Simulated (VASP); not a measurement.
**Energy against moment in Al2Cu (Khatyrkite)**

What does it cost to change the moment of Al2Cu (Khatyrkite)? The start is a cell from a database of measured crystal structures.

Main program and level: VASP 6.6.1; PBE, spin-polarised from a ferromagnetic start; plane waves and PAW (Cu, Al), in the first sound run; inputs show where later runs differ.

## (1) The starting structure

It takes space group I4/mcm (No. 140, tetragonal). The conventional cell has a = 6.067 Å, b = 6.067 Å, c = 4.877 Å, α = 90.00°, β = 90.00°, γ = 90.00°. Cu has 2 Cu at 2.44 Å and 8 Al at 2.59 Å nearest. Nearest to Al lie 4 Cu at 2.59 Å and 1 Al at 2.71 Å. Farther neighbours are not listed.

As a file:

```cif
data_structure
_symmetry_space_group_name_H-M 'I4/mcm'
_symmetry_Int_Tables_number 140
_cell_length_a 6.0670
_cell_length_b 6.0670
_cell_length_c 4.8770
_cell_angle_alpha 90.000
_cell_angle_beta 90.000
_cell_angle_gamma 90.000
_cell_volume 179.52
loop_
_atom_site_label
_atom_site_type_symbol
_atom_site_symmetry_multiplicity
_atom_site_Wyckoff_symbol
_atom_site_fract_x
_atom_site_fract_y
_atom_site_fract_z
_atom_site_occupancy
Cu1 Cu 4 a 0.00000 0.00000 0.75000 1
Al1 Al 8 h 0.15810 0.34190 0.50000 1
```

## (2) Free moment

The unconstrained run gives the moment and the energy to count from.

Contents of INCAR:

```
SYSTEM = Al2Cu
PREC = Accurate
ENCUT = 360
EDIFF = 1E-06
NELM = 150
ISMEAR = 1
SIGMA = 0.1
LREAL = .FALSE.
ALGO = Normal
GGA = PE
NBANDS = 26
ISPIN = 2
MAGMOM = 0.6 0.6 0 0 0 0
LASPH = .TRUE.
LMAXMIX = 4
LORBIT = 11
LWAVE = .FALSE.
LCHARG = .FALSE.
AMIX = 0.2
BMIX = 1E-04
AMIX_MAG = 0.8
BMIX_MAG = 1E-04
NEDOS = 1500
```

Contents of POSCAR:

```
Al2Cu
1.0
   -3.0335000000      3.0335000000      2.4385000000
    3.0335000000     -3.0335000000      2.4385000000
    3.0335000000      3.0335000000     -2.4385000000
Cu Al
2 4
Direct
    0.2500000000      0.2500000000      0.0000000000
    0.7500000000      0.7500000000      0.0000000000
    0.3419000000      0.1581000000      0.5000000000
    0.8419000000      0.3419000000      0.1838000000
    0.6581000000      0.8419000000      0.5000000000
    0.1581000000      0.6581000000      0.8162000000
```

Contents of KPOINTS:

```
Automatic mesh
0
Gamma
7 7 7
0 0 0
```

Potentials, in the order of the species: Cu and Al (PBE family, release 64).

Launch:

```sh
> mpirun -np 1 vasp_std
```

The program printed:

```text
[banner, memory and clock lines left out]
running    1 mpi-ranks, on    1 nodes
 distrk:  each k-point on    1 cores,    1 groups
 distr:  one band on    1 cores,    1 groups

 POSCAR found type information on POSCAR CuAl
 POSCAR found :  2 types and       6 ions
 LDA part: xc-table for (Slater+PW92), standard interpolation
 POSCAR, INCAR and KPOINTS ok, starting setup
 FFT: planning ... GRIDC
 FFT: planning ... GRID_SOFT
 FFT: planning ... GRID
 WAVECAR not read
 entering main loop
       N       E                     dE             d eps       ncg     rms          rms(c)
DAV:   1     0.159720985242E+03    0.15972E+03   -0.10501E+04  4168   0.107E+03
DAV:   2    -0.189907649904E+02   -0.17871E+03   -0.16618E+03  4190   0.249E+02
DAV:   3    -0.277089133644E+02   -0.87181E+01   -0.82833E+01  5378   0.741E+01
DAV:   4    -0.279524881311E+02   -0.24357E+00   -0.24243E+00  6138   0.106E+01
DAV:   5    -0.279570083230E+02   -0.45202E-02   -0.45194E-02  5918   0.140E+00    0.218E+01
DAV:   6    -0.251754681269E+02    0.27815E+01   -0.40035E+01  5604   0.156E+02    0.818E+00
DAV:   7    -0.236448270005E+02    0.15306E+01   -0.49817E+00  5844   0.525E+01    0.274E+00
DAV:   8    -0.235952741615E+02    0.49553E-01   -0.22529E+00  6348   0.343E+01    0.385E+00
DAV:   9    -0.234057574753E+02    0.18952E+00   -0.77694E-01  5636   0.231E+01    0.784E-01
DAV:  10    -0.233997368748E+02    0.60206E-02   -0.35511E-02  5642   0.189E+00    0.381E-01
DAV:  11    -0.233990206636E+02    0.71621E-03   -0.98283E-03  5666   0.256E+00    0.199E-01
DAV:  12    -0.233985631516E+02    0.45751E-03   -0.13403E-03  6596   0.567E-01    0.699E-02
DAV:  13    -0.233984818922E+02    0.81259E-04   -0.27321E-04  6670   0.304E-01    0.297E-02
DAV:  14    -0.233984830573E+02   -0.11651E-05   -0.48432E-05  5844   0.572E-02    0.100E-02
DAV:  15    -0.233984856226E+02   -0.25653E-05   -0.64022E-06  5546   0.599E-02    0.858E-03
DAV:  16    -0.233984841284E+02    0.14942E-05   -0.52288E-06  5472   0.606E-02    0.164E-03
DAV:  17    -0.233984841595E+02   -0.31076E-07   -0.22429E-07  2466   0.817E-03
   1 F= -.23398484E+02 E0= -.23398535E+02  d E =0.153727E-03  mag=     0.0000
```

Wall time 2 min (1 MPI rank of AMD EPYC 7R43, shared host); peak memory 0.22 GiB.

The logs omit lines about the potential files and the build; timing stands in the text.

Parts of OUTCAR (step 2):

```text
ion  position               nearest neighbor table
   1  0.250  0.250  0.000-   2 2.44   2 2.44   6 2.59   4 2.59   6 2.59   4 2.59   3 2.59   3 2.59
                             5 2.59   5 2.59
   2  0.750  0.750  0.000-   1 2.44   1 2.44   6 2.59   4 2.59   6 2.59   4 2.59   5 2.59   5 2.59
                             3 2.59   3 2.59
   3  0.342  0.158  0.500-   1 2.59   1 2.59   2 2.59   2 2.59   5 2.71   5 2.90   5 2.90   6 3.10
                             4 3.10   6 3.10   4 3.10   6 3.23   4 3.23   4 3.23   6 3.23
   4  0.842  0.342  0.184-   1 2.59   2 2.59   2 2.59   1 2.59   6 2.71   6 2.90   6 2.90   3 3.10
                             5 3.10   3 3.10   5 3.10   3 3.23   5 3.23   3 3.23   5 3.23
   5  0.658  0.842  0.500-   2 2.59   2 2.59   1 2.59   1 2.59   3 2.71   3 2.90   3 2.90   6 3.10
                             4 3.10   6 3.10   4 3.10   6 3.23   4 3.23   6 3.23   4 3.23
   6  0.158  0.658  0.816-   1 2.59   2 2.59   2 2.59   1 2.59   4 2.71   4 2.90   4 2.90   3 3.10
                             5 3.10   5 3.10   3 3.10   3 3.23   5 3.23   3 3.23   5 3.23

  LATTYP: Found a body centered tetragonal cell.
 ALAT       =     6.0670000000
 C/A-ratio  =     0.8038569309

 Subroutine GETGRP returns: Found 16 space group operations
 (whereof  8 operations were pure point group operations)

The static configuration has the point symmetry C_4h.
 The point group associated with its full space group is D_4h.

 Found     40 irreducible k-points:

   k-points           NKPTS =     40   k-points in BZ     NKDIM =     40   number of bands    NBANDS=     26

   dimension x,y,z NGX =    32 NGY =   32 NGZ =   32
   dimension x,y,z NGXF=    64 NGYF=   64 NGZF=   64

   ENCUT  =  360.0 eV  26.46 Ry    5.14 a.u.   7.63  7.63  7.63*2*pi/ulx,y,z

   NELECT =      34.0000    total number of electrons

 k-points in reciprocal lattice and weights: Automatic mesh
   0.00000000  0.00000000  0.00000000       0.003
   0.14285714  0.00000000  0.00000000       0.023
   0.28571429  0.00000000  0.00000000       0.023
   0.42857143 -0.00000000  0.00000000       0.023
   0.14285714  0.14285714  0.00000000       0.023
   0.28571429  0.14285714  0.00000000       0.047
   0.42857143  0.14285714  0.00000000       0.047
  -0.42857143  0.14285714 -0.00000000       0.047
  -0.28571429  0.14285714 -0.00000000       0.047
[...]
-0.42857143  0.42857143  0.42857143       0.012
  -0.42857143 -0.42857143  0.42857143       0.006

 average (electrostatic) potential at core
       1 -64.4100       2 -64.4100       3 -72.6341       4 -72.6341       5 -72.6341
       6 -72.6341

 E-fermi :   8.0452

 spin component 1
 k-point     1 :       0.0000    0.0000    0.0000
  band No.  band energies     occupation
    ...
     16       6.7589      1.00000
     17       6.7589      1.00000
     18       7.0984      1.00000
     19       7.5400      1.00000
     20       7.9767      0.95456
     21       9.3447     -0.00000
     22       9.3447     -0.00000
     23       9.6032     -0.00000
     24      13.1632      0.00000
     25      13.1632      0.00000
    ...

 k-point     2 :       0.1429    0.0000    0.0000
  band No.  band energies     occupation
    ...
     15       6.1245      1.00000
     16       6.2852      1.00000
     17       6.7907      1.00000
     18       7.0376      1.00000
     19       7.7594      1.00020
     20       9.1617     -0.00000
     21      10.1706      0.00000
     22      10.2455      0.00000
     23      11.2566      0.00000
     24      11.7207      0.00000
    ...

 k-point     3 :       0.2857    0.0000    0.0000
  band No.  band energies     occupation
    ...
     13       4.8514      1.00000
     14       5.2725      1.00000
     15       5.3485      1.00000
     16       5.6964      1.00000
     17       7.3428      1.00000
     18       8.1596     -0.03436
     19       9.0532     -0.00000
     20      10.2063      0.00000
     21      10.5148      0.00000
     22      12.1610      0.00000
    ...

 k-point     4 :       0.4286   -0.0000    0.0000
  band No.  band energies     occupation
    ...
     13       4.8210      1.00000
     14       4.9513      1.00000
     15       5.3151      1.00000
     16       5.4065      1.00000
     17       7.8444      1.00779
     18       8.4387     -0.00000
     19      10.8866      0.00000
     20      11.2034      0.00000
     21      11.5780      0.00000
     22      13.1124      0.00000
    ...

 k-point     5 :       0.1429    0.1429    0.0000
  band No.  band energies     occupation
    ...
     14       4.9303      1.00000
     15       6.1344      1.00000
     16       6.2455      1.00000
     17       6.3405      1.00000
     18       6.9276      1.00000
     19       8.7012     -0.00000
     20      10.7313      0.00000
     21      11.2863      0.00000
     22      12.0209      0.00000
     23      12.1913      0.00000
    ...

 k-point     6 :       0.2857    0.1429    0.0000
  band No.  band energies     occupation
    ...
     13       4.5245      1.00000
     14       4.8325      1.00000
     15       5.7385      1.00000
     16       6.3935      1.00000
     17       6.6270      1.00000
     18       8.2700     -0.00331
     19      10.1761      0.00000
     20      11.1821      0.00000
     21      12.2184      0.00000
     22      12.6251      0.00000
    ...

  Total       -0.2019320     -0.2019320      0.1374949      0.0000000     -0.0000000      0.0000000
  in kB       -3.6044997     -3.6044997      2.4542935      0.0000000     -0.0000000      0.0000000
  external PRESSURE =      -1.5849020 kB  Pullay stress =       0.0000000 kB

  energy-cutoff  :      360.00
  volume of cell :       89.76
      direct lattice vectors                 reciprocal lattice vectors
    -3.033500000  3.033500000  2.438500000     0.000000000  0.164826108  0.205044084
     3.033500000 -3.033500000  2.438500000     0.164826108  0.000000000  0.205044084
     3.033500000  3.033500000 -2.438500000     0.164826108  0.164826108  0.000000000

 POSITION                                       TOTAL-FORCE (eV/Angst)
 -----------------------------------------------------------------------------------
      0.00000      0.00000      1.21925         0.000000     -0.000000      0.000000
      0.00000      0.00000      3.65775         0.000000      0.000000      0.000000
      0.95919      2.07431      0.00000         0.001116     -0.001116      0.000000
     -0.95919      2.07431      2.43850        -0.001116     -0.001116      0.000000
      2.07431      0.95919      2.43850        -0.001116      0.001116      0.000000
      3.99269      0.95919     -0.00000         0.001116      0.001116     -0.000000
 -----------------------------------------------------------------------------------
    total drift:                               -0.000000     -0.000000     -0.000000

  FREE ENERGIE OF THE ION-ELECTRON SYSTEM (eV)
  ---------------------------------------------------
  free  energy   TOTEN  =       -23.3984841595 eV

  energy  without entropy=      -23.3986378865  energy(sigma->0) =      -23.39853540

 total charge
# of ion       s       p       d       tot
------------------------------------------
    1        0.491   0.511   9.117  10.119
    2        0.491   0.511   9.117  10.119
    3        0.422   0.337   0.000   0.758
    4        0.422   0.337   0.000   0.758
    5        0.422   0.337   0.000   0.758
    6        0.422   0.337   0.000   0.758
--------------------------------------------------
tot          2.669   2.369  18.233  23.271

 magnetization (x)
# of ion       s       p       d       tot
------------------------------------------
    1       -0.000  -0.000   0.000   0.000
    2       -0.000  -0.000   0.000   0.000
    3       -0.000  -0.000   0.000  -0.000
    4       -0.000  -0.000   0.000  -0.000
    5       -0.000  -0.000   0.000  -0.000
    6       -0.000  -0.000   0.000  -0.000
--------------------------------------------------
tot         -0.000  -0.000   0.000   0.000

[... 5 further parts left out ...]
```

Numbers from this step:

```yaml
electronic_steps: 17
electrons: 34
free_energy_toten: -23.40 eV
energy_at_zero_smearing: -23.40 eV
fermi_energy: 8.045 eV
metallic: yes
dos_at_the_fermi_level: 1.156 states/eV/cell
```

The spin moment in the PAW sphere vanishes on all atoms.

The density of states has structure finer than the step of the table below, so its rows give means over 1 eV, whole bins alone (the curve runs from -11.8 to 7.94 eV). Peaks (eV: height): total -4.1: 21.9, -3.3: 11.6, 3.3: 4.80, 5.2: 4.63; Cu s -8.7: 0.308, -5.0: 0.225, -4.6: 0.226, 1.8: 0.218; Cu p -3.6: 0.257, -1.9: 0.283, 0.3: 0.301, 5.2: 0.294; Cu d -4.1: 18.8, -3.3: 9.28; Al s -8.7: 0.406, -5.4: 0.498, 2.2: 0.441, 3.8: 0.402.

Means over bins of 0.071 eV. Table of density of states by energy, zero at the Fermi level; means over each step; values in states/eV/cell:

| energy (eV) | total | Cu s | Cu p | Cu d | Al s | Al p |
| --- | --- | --- | --- | --- | --- | --- |
| -11 | 0.0865 | 0.0128 | 2.6e-4 | 0 | 0.0174 | 3.5e-4 |
| -10 | 0.582 | 0.0796 | 0.00685 | 5.9e-4 | 0.110 | 0.00793 |
| -9 | 0.910 | 0.115 | 0.0213 | 0.00590 | 0.161 | 0.0253 |
| -8 | 1.07 | 0.109 | 0.0381 | 0.0226 | 0.177 | 0.0430 |
| -7 | 1.37 | 0.114 | 0.0579 | 0.0815 | 0.203 | 0.0675 |
| -6 | 2.19 | 0.125 | 0.0898 | 0.451 | 0.255 | 0.109 |
| -5 | 6.43 | 0.156 | 0.0959 | 4.19 | 0.218 | 0.177 |
| -4 | 11.2 | 0.0978 | 0.158 | 9.21 | 0.0844 | 0.183 |
| -3 | 4.90 | 0.0532 | 0.163 | 3.26 | 0.143 | 0.170 |
| -2 | 2.25 | 0.0523 | 0.176 | 0.543 | 0.113 | 0.218 |
| -1 | 2.13 | 0.0511 | 0.151 | 0.350 | 0.130 | 0.247 |
| 0 | 2.20 | 0.0480 | 0.169 | 0.274 | 0.157 | 0.262 |
| 1 | 1.43 | 0.0286 | 0.0810 | 0.176 | 0.109 | 0.166 |
| 2 | 2.81 | 0.127 | 0.144 | 0.309 | 0.224 | 0.290 |
| 3 | 2.33 | 0.0925 | 0.136 | 0.202 | 0.191 | 0.258 |
| 4 | 2.46 | 0.0846 | 0.141 | 0.176 | 0.208 | 0.302 |
| 5 | 2.89 | 0.0914 | 0.173 | 0.178 | 0.206 | 0.381 |
| 6 | 2.95 | 0.0798 | 0.156 | 0.159 | 0.188 | 0.447 |
| 7 | 1.49 | 0.0280 | 0.0749 | 0.0813 | 0.0519 | 0.282 |

## (3) Fixed spin moment, fixed moment 0

This step: PBE, zero-moment start; plane waves and PAW (Cu, Al) (VASP 6.6.1).

NUPDOWN fixes the difference of up and down electrons.

Changes to INCAR since step 2:

```diff
@@ -12,3 +12,3 @@
 ISPIN = 2
-MAGMOM = 0.6 0.6 0 0 0 0
+MAGMOM = 0 0 0 0 0 0
 LASPH = .TRUE.
@@ -22,2 +22,2 @@
 BMIX_MAG = 1E-04
-NEDOS = 1500
+NUPDOWN = 0
```

POSCAR is that of step 2.

KPOINTS is that of step 2.

Launch:

```sh
> mpirun -np 1 vasp_std
```

The program printed:

```text
[... set-up lines as in an earlier step ...]
 entering main loop
       N       E                     dE             d eps       ncg     rms          rms(c)
DAV:   1     0.159702258329E+03    0.15970E+03   -0.10740E+04  4168   0.110E+03
DAV:   2    -0.190901902168E+02   -0.17879E+03   -0.16627E+03  4184   0.249E+02
DAV:   3    -0.277897082226E+02   -0.86995E+01   -0.82731E+01  5402   0.740E+01
DAV:   4    -0.280317454909E+02   -0.24204E+00   -0.24100E+00  6146   0.105E+01
DAV:   5    -0.280359543529E+02   -0.42089E-02   -0.42078E-02  5910   0.136E+00    0.214E+01
DAV:   6    -0.251561652731E+02    0.28798E+01   -0.39906E+01  5568   0.155E+02    0.756E+00
DAV:   7    -0.236443154909E+02    0.15118E+01   -0.48834E+00  5852   0.520E+01    0.240E+00
DAV:   8    -0.237096526291E+02   -0.65337E-01   -0.28339E+00  6336   0.392E+01    0.469E+00
DAV:   9    -0.234039002545E+02    0.30575E+00   -0.87815E-01  5724   0.243E+01    0.681E-01
DAV:  10    -0.234036341195E+02    0.26613E-03   -0.37554E-02  5768   0.183E+00    0.454E-01
DAV:  11    -0.233984831137E+02    0.51510E-02   -0.11029E-02  6438   0.256E+00    0.671E-02
DAV:  12    -0.233985378117E+02   -0.54698E-04   -0.11624E-03  5254   0.324E-01    0.646E-02
DAV:  13    -0.233984952099E+02    0.42602E-04   -0.37775E-04  5902   0.531E-01    0.310E-02
DAV:  14    -0.233985133364E+02   -0.18126E-04   -0.54219E-05  6562   0.661E-02    0.377E-02
DAV:  15    -0.233984857535E+02    0.27583E-04   -0.47407E-05  6228   0.180E-01    0.109E-02
DAV:  16    -0.233984842060E+02    0.15475E-05   -0.10473E-05  6498   0.537E-02    0.361E-03
DAV:  17    -0.233984841289E+02    0.77091E-07   -0.26445E-07  2528   0.109E-02
   1 F= -.23398484E+02 E0= -.23398535E+02  d E =0.153564E-03  mag=    -0.0000
```

The job ended after 2.1 min (1 MPI rank; peak memory 0.21 GiB).

Parts of OUTCAR (step 3):

```text
 Found     40 irreducible k-points:

   NELECT =      34.0000    total number of electrons

 E-fermi :   8.0452

 spin component 1
 k-point     1 :       0.0000    0.0000    0.0000
  band No.  band energies     occupation
    ...
     16       6.7589      1.00000
     17       6.7589      1.00000
     18       7.0985      1.00000
     19       7.5400      1.00000
     20       7.9767      0.95475
     21       9.3448     -0.00000
     22       9.3448     -0.00000
     23       9.6034     -0.00000
     24      13.1632      0.00000
     25      13.1632      0.00000
    ...

 k-point     2 :       0.1429    0.0000    0.0000
  band No.  band energies     occupation
    ...
     15       6.1246      1.00000
     16       6.2852      1.00000
     17       6.7907      1.00000
     18       7.0377      1.00000
     19       7.7595      1.00020
     20       9.1617     -0.00000
     21      10.1707      0.00000
     22      10.2455      0.00000
     23      11.2567      0.00000
     24      11.7207      0.00000
    ...

 k-point     3 :       0.2857    0.0000    0.0000
  band No.  band energies     occupation
    ...
     13       4.8516      1.00000
     14       5.2727      1.00000
     15       5.3486      1.00000
     16       5.6965      1.00000
     17       7.3428      1.00000
     18       8.1596     -0.03434
     19       9.0532     -0.00000
     20      10.2063      0.00000
     21      10.5148      0.00000
     22      12.1610      0.00000
    ...

 k-point     4 :       0.4286   -0.0000    0.0000
  band No.  band energies     occupation
    ...
     13       4.8212      1.00000
     14       4.9515      1.00000
     15       5.3154      1.00000
     16       5.4067      1.00000
     17       7.8444      1.00779
     18       8.4388     -0.00000
     19      10.8866      0.00000
     20      11.2034      0.00000
     21      11.5780      0.00000
     22      13.1124      0.00000
    ...

  Total       -0.2414014     -0.2414014      0.1006138      0.0000000     -0.0000000      0.0000000
  in kB       -4.3090318     -4.3090318      1.7959630      0.0000000     -0.0000000      0.0000000
  external PRESSURE =      -2.2740335 kB  Pullay stress =       0.0000000 kB

 POSITION                                       TOTAL-FORCE (eV/Angst)
 -----------------------------------------------------------------------------------
      0.00000      0.00000      1.21925         0.000000      0.000000     -0.000000
      0.00000      0.00000      3.65775         0.000000     -0.000000     -0.000000
      0.95919      2.07431      0.00000         0.001077     -0.001077      0.000000
     -0.95919      2.07431      2.43850        -0.001077     -0.001077      0.000000
      2.07431      0.95919      2.43850        -0.001077      0.001077     -0.000000
      3.99269      0.95919     -0.00000         0.001077      0.001077     -0.000000
 -----------------------------------------------------------------------------------
    total drift:                               -0.000000     -0.000000     -0.000000

  FREE ENERGIE OF THE ION-ELECTRON SYSTEM (eV)
  ---------------------------------------------------
  free  energy   TOTEN  =       -23.3984841289 eV

  energy  without entropy=      -23.3986376934  energy(sigma->0) =      -23.39853532

 total charge
# of ion       s       p       d       tot
------------------------------------------
    1        0.491   0.511   9.116  10.119
    2        0.491   0.511   9.116  10.119
    3        0.422   0.337   0.000   0.758
    4        0.422   0.337   0.000   0.758
    5        0.422   0.337   0.000   0.758
    6        0.422   0.337   0.000   0.758
--------------------------------------------------
tot          2.669   2.369  18.233  23.271

 magnetization (x)
# of ion       s       p       d       tot
------------------------------------------
    1        0.000   0.000  -0.000  -0.000
    2        0.000   0.000  -0.000  -0.000
    3        0.000   0.000   0.000   0.000
    4        0.000   0.000   0.000   0.000
    5        0.000   0.000   0.000   0.000
    6        0.000   0.000   0.000   0.000
--------------------------------------------------
tot          0.000   0.000  -0.000  -0.000

[... 9 parts as in an earlier step ...]

[... 4 further parts left out ...]
```

Energy at zero smearing: -23.39854 eV.

The run ends at a pressure of -0.23 GPa, with forces up to 0.0015 eV/Å.

(Continued in part 2 of 3.)

[Lines on the potential files, build, host, timing and source positions are cut from VASP's logs without a mark.]

[Logs are printed without paths, hosts, clocks, repeated set-up lines and the standing remarks that a program may print on its own settings, such as how far it seeks lower states.]

[Hosts, paths, dates, database ids (printed as entryN), source tags and the programs' standing remarks are cut or masked in the printed files.]

[Runs that stopped without an error message from VASP are left out.]

[In band tables of VASP the shares of atoms and orbitals are scaled to a sum of 1 inside the atoms' spheres.]
